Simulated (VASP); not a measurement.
# KNiF3 (Pm-3m) in VASP: a series of runs, part 2 of 2

VASP 6.6.1. The steps go on from the part before.

**3. Single point, r2SCAN, collinear spin, ferromagnetic start (12.49 Å³/atom)**

This run uses another cell than the first one, of 12.49 Å³/atom.

Contents of POSCAR:

```
KNiF3
1.0
    3.9678837876      0.0000000000      0.0000000000
    0.0000000000      3.9678837876      0.0000000000
    0.0000000000      0.0000000000      3.9678837876
K Ni F
1 1 3
Direct
    0.0000000000      0.0000000000      0.0000000000
    0.5000000000      0.5000000000      0.5000000000
    0.5000000000      0.5000000000      0.0000000000
    0.0000000000      0.5000000000      0.5000000000
    0.5000000000      0.0000000000      0.5000000000
```

Contents of INCAR.step1:

```
PREC     = Accurate       # precision mode
ENCUT    = 520            # plane-wave cutoff, eV
ISMEAR   = 0              # smearing method
SIGMA    = 0.02           # smearing width, eV
LREAL    = False          # projectors in reciprocal space
LASPH    = True           # aspherical terms in the spheres
NELM     = 150            # most SCF steps
ISPIN    = 2              # spin polarisation
MAGMOM   = 0 1.92 0 0 0   # initial moments
LMAXMIX  = 4              # l up to which the mixer works
NBANDS   = 32             # bands
GGA      = PE             # functional
ALGO     = Normal         # electronic algorithm
EDIFF    = 1E-4           # SCF threshold, eV
LWAVE    = True           # write WAVECAR
LCHARG   = False          # write CHGCAR
```

Contents of INCAR.step2:

```
PREC     = Accurate       # precision mode
ENCUT    = 520            # plane-wave cutoff, eV
EDIFF    = 1E-6           # SCF threshold, eV
ISMEAR   = 0              # smearing method
SIGMA    = 0.02           # smearing width, eV
LREAL    = False          # projectors in reciprocal space
LASPH    = True           # aspherical terms in the spheres
NELM     = 150            # most SCF steps
ALGO     = Normal         # electronic algorithm
ISIF     = 2              # what is computed and relaxed
LWAVE    = False          # write WAVECAR
LCHARG   = False          # write CHGCAR
ISPIN    = 2              # spin polarisation
MAGMOM   = 0 1.92 0 0 0   # initial moments
LORBIT   = 11             # projections on sites
LMAXMIX  = 4              # l up to which the mixer works
METAGGA  = R2SCAN         # meta-GGA
LMIXTAU  = True         
NBANDS   = 32             # bands
ISTART   = 1
```

Contents of KPOINTS:

```
Automatic mesh
0
Gamma
  8 8 8
```

Potentials or basis: VASP PAW PBE potentials, release 64 (K_sv, Ni, F).

Run with:

```
cat potpaw_PBE.64/K_sv/POTCAR potpaw_PBE.64/Ni/POTCAR potpaw_PBE.64/F/POTCAR > POTCAR
cp INCAR.step1 INCAR
mpirun -np 1 vasp_std > vasp.out
cp INCAR.step2 INCAR
mpirun -np 1 vasp_std > vasp.out
```

OUTCAR:

```text
PREC = Accurate
   ENCUT = 520
   EDIFF = 1E-6
   ISMEAR = 0
   LREAL = False
   LASPH = True
   NELM = 150
   ISIF = 2
   ISPIN = 2
   LORBIT = 11
   METAGGA = R2SCAN
   ISTART = 1

 ion  position               nearest neighbor table
   1  0.000  0.000  0.000-   3 2.81   4 2.81   5 2.81   4 2.81   5 2.81   3 2.81   4 2.81   4 2.81
                             3 2.81   5 2.81   5 2.81   3 2.81   2 3.44   2 3.44   2 3.44   2 3.44
   2  0.500  0.500  0.500-   3 1.98   4 1.98   5 1.98   3 1.98   5 1.98   4 1.98   1 3.44   1 3.44
                             1 3.44   1 3.44   1 3.44   1 3.44   1 3.44   1 3.44
   3  0.500  0.500  0.000-   2 1.98   2 1.98   1 2.81   1 2.81   1 2.81   1 2.81
   4  0.000  0.500  0.500-   2 1.98   2 1.98   1 2.81   1 2.81   1 2.81   1 2.81
   5  0.500  0.000  0.500-   2 1.98   2 1.98   1 2.81   1 2.81   1 2.81   1 2.81

  LATTYP: Found a simple cubic cell.
 ALAT       =     3.9678837876

  Lattice vectors:

 A1 = (   3.9678837876,   0.0000000000,   0.0000000000)
[... 1897 lines left out ...]
  --------------------------------------------------------------------------------------
  -------------------------------------------------------------------------------------
  Total        1.0532016      1.0532016      1.0532016      0.0000000      0.0000000      0.0000000
  in kB       27.0112851     27.0112851     27.0112851      0.0000000      0.0000000      0.0000000
  external PRESSURE =      27.0112851 kB  Pullay stress =       0.0000000 kB

 VOLUME and BASIS-vectors are now :
 -----------------------------------------------------------------------------
  energy-cutoff  :      520.00
  volume of cell :       62.47
      direct lattice vectors                 reciprocal lattice vectors
     3.967883788  0.000000000  0.000000000     0.252023510  0.000000000  0.000000000
     0.000000000  3.967883788  0.000000000     0.000000000  0.252023510  0.000000000
     0.000000000  0.000000000  3.967883788     0.000000000  0.000000000  0.252023510

 POSITION                                       TOTAL-FORCE (eV/Angst)
 -----------------------------------------------------------------------------------
      0.00000      0.00000      0.00000         0.000000      0.000000      0.000000
      1.98394      1.98394      1.98394         0.000000      0.000000      0.000000
      1.98394      1.98394      0.00000         0.000000      0.000000      0.000000
      0.00000      1.98394      1.98394         0.000000      0.000000      0.000000
      1.98394      0.00000      1.98394         0.000000      0.000000      0.000000
 -----------------------------------------------------------------------------------
    total drift:                                0.000000      0.000000     -0.000000

  FREE ENERGIE OF THE ION-ELECTRON SYSTEM (eV)
  ---------------------------------------------------
  free  energy   TOTEN  =       -40.3147127924 eV

  energy  without entropy=      -40.3147127924  energy(sigma->0) =      -40.31471279

 total charge

# of ion       s       p       d       tot
------------------------------------------
    1        1.957   5.687   0.025   7.670
    2        0.297   0.406   8.134   8.837
    3        1.735   4.407   0.000   6.143
    4        1.735   4.407   0.000   6.143
    5        1.735   4.407   0.000   6.143
--------------------------------------------------
tot          7.461  19.315   8.159  34.935

 magnetization (x)

# of ion       s       p       d       tot
------------------------------------------
    1       -0.000  -0.000  -0.000  -0.001
    2        0.014   0.013   1.771   1.798
    3        0.006   0.058   0.000   0.064
    4        0.006   0.058   0.000   0.064
    5        0.006   0.058   0.000   0.064
--------------------------------------------------
tot          0.032   0.188   1.770   1.990
```

Run time: 5 min. Hardware: 1 thread of Intel Xeon 6975P-C, shared host; peak memory 0.27 GiB.

Results:

```
Free energy                                           : -40.3147 eV
Pressure                                              : 2.7 GPa
Band gap on the k mesh                                : 2.32 eV (least direct gap 2.63 eV)
Net moment                                            : 2.00 μB per cell
Site moments                                          : K -0.00; Ni +1.80; F +0.06 μB
Valence electrons inside the program's atomic spheres : K 7.67; Ni 8.84; F 6.14
```

Caveat: the PAW data sets were made with another functional, which shifts forces and pressure a little; a cell with one magnetic atom can't hold antiferromagnetic order, which such compounds often take. r2SCAN opens gaps a little over a GGA but as a rule still falls short of measured ones.

**4. Single point, r2SCAN, collinear spin, ferromagnetic start**

This run uses another cell than the first one, of 12.88 Å³/atom.

POSCAR, as its differences from that of step 3:

```diff
@@ -2,5 +2,5 @@
 1.0
-    3.9678837876      0.0000000000      0.0000000000
-    0.0000000000      3.9678837876      0.0000000000
-    0.0000000000      0.0000000000      3.9678837876
+    4.0083751943      0.0000000000      0.0000000000
+    0.0000000000      4.0083751943      0.0000000000
+    0.0000000000      0.0000000000      4.0083751943
 K Ni F
```

Contents of INCAR.step1:

```
PREC = Accurate
ENCUT = 520
ISMEAR = 0
SIGMA = 0.02
LREAL = F
LASPH = T
NELM = 150
ISPIN = 2
MAGMOM = 0 1.92 0 0 0
LMAXMIX = 4
NBANDS = 32
GGA = PE
ALGO = Normal
EDIFF = 1E-4
LWAVE = T
LCHARG = F
```

Contents of INCAR.step2:

```
PREC = Accurate
ENCUT = 520
EDIFF = 1E-6
ISMEAR = 0
SIGMA = 0.02
LREAL = F
LASPH = T
NELM = 150
ALGO = Normal
ISIF = 2
LWAVE = F
LCHARG = T
ISPIN = 2
MAGMOM = 0 1.92 0 0 0
LORBIT = 11
LMAXMIX = 4
METAGGA = R2SCAN
LMIXTAU = T
LELF = T
LVHAR = T
NBANDS = 32
ISTART = 1
```

Contents of KPOINTS:

```
regular mesh
0
Gamma
  8 8 8
```

Run with:

```
cat potpaw_PBE.64/K_sv/POTCAR potpaw_PBE.64/Ni/POTCAR potpaw_PBE.64/F/POTCAR > POTCAR
cp INCAR.step1 INCAR
mpirun -np 1 vasp_std > vasp.out
cp INCAR.step2 INCAR
mpirun -np 1 vasp_std > vasp.out
```

It took 5.8 min on 1 thread of Intel Xeon 6975P-C, shared host; peak memory 0.27 GiB.

Results (log left out):

* Free energy: -40.3332 eV
* Pressure: -0.2 GPa
* Band gap on the k mesh: 2.39 eV (least direct gap 2.68 eV)
* Net moment: 2.00 μB per cell
* Site moments: K -0.00; Ni +1.80; F +0.06 μB
* Valence electrons inside the program's atomic spheres: K 7.66; Ni 8.78; F 6.13

Levels at points of the mesh, in eV from the valence-band top:
Spin up:
```csv
k point,band 19,band 20,band 21,band 22,band 23,band 24
"(0.00, 0.00, 0.00)",-1.93,-1.93,-1.93,4.78,8.44,8.44
"(0.50, 0.00, 0.00)",-1.33,-1.22,-1.22,7.76,8.38,9.45
"(0.50, 0.50, 0.00)",-1.23,-1.04,0.00,8.80,10.06,10.72
"(0.50, 0.50, 0.50)",-1.00,0.00,0.00,8.66,8.66,8.66
```
Spin down:
| k point | band 15 | band 16 | band 17 | band 18 | band 19 | band 20 | band 21 | band 22 | band 23 | band 24 |
| --- | --- | --- | --- | --- | --- | --- | --- | --- | --- | --- |
| (0.00, 0.00, 0.00) | -2.86 | -2.86 | -0.98 | -0.98 | -0.98 | 2.39 | 2.39 | 5.02 | 8.46 | 8.46 |
| (0.50, 0.00, 0.00) | -3.06 | -3.06 | -0.96 | -0.38 | -0.38 | 2.39 | 3.13 | 8.28 | 8.43 | 9.46 |
| (0.50, 0.50, 0.00) | -3.42 | -2.56 | -0.38 | -0.38 | -0.15 | 2.68 | 4.19 | 9.11 | 10.09 | 10.84 |
| (0.50, 0.50, 0.50) | -2.54 | -2.54 | -0.12 | -0.12 | -0.12 | 4.19 | 4.19 | 8.73 | 8.73 | 8.73 |

Caveat: the PAW data sets were made with another functional, which shifts forces and pressure a little; a cell with one magnetic atom can't hold antiferromagnetic order, which such compounds often take. A k mesh can miss the band edges.

**5. Summary**

| potentials or basis | cell | k mesh | cutoff (eV) | smearing | gap on the mesh (eV) | pressure (GPa) | moment (μB) |
| --- | --- | --- | --- | --- | --- | --- | --- |
| VASP PAW PBE potentials, release 64 (K_sv, Ni_sv_GW, F) | a = 4.000 Å, 5 atoms | 4 × 4 × 4 | 770 | gaussian 0.1 eV | 2.52 | 0.7 | 2.00 |
| VASP PAW PBE potentials, release 64 (K_sv, Ni, F) | a = 3.968 Å, 5 atoms | 8 × 8 × 8 | 520 | gaussian 0.02 eV | 2.32 | 2.7 | 2.00 |
| VASP PAW PBE potentials, release 64 (K_sv, Ni, F) | a = 4.008 Å, 5 atoms | 8 × 8 × 8 | 520 | gaussian 0.02 eV | 2.39 | -0.2 | 2.00 |

Alike in all rows: task single point; level r2SCAN; spin collinear, ferromagnetic start.

Caveats: the PAW data sets were made with another functional, which shifts forces and pressure a little; a cell with one magnetic atom can't hold antiferromagnetic order, which such compounds often take.

Absolute energies hang on the potentials; compare differences alone.
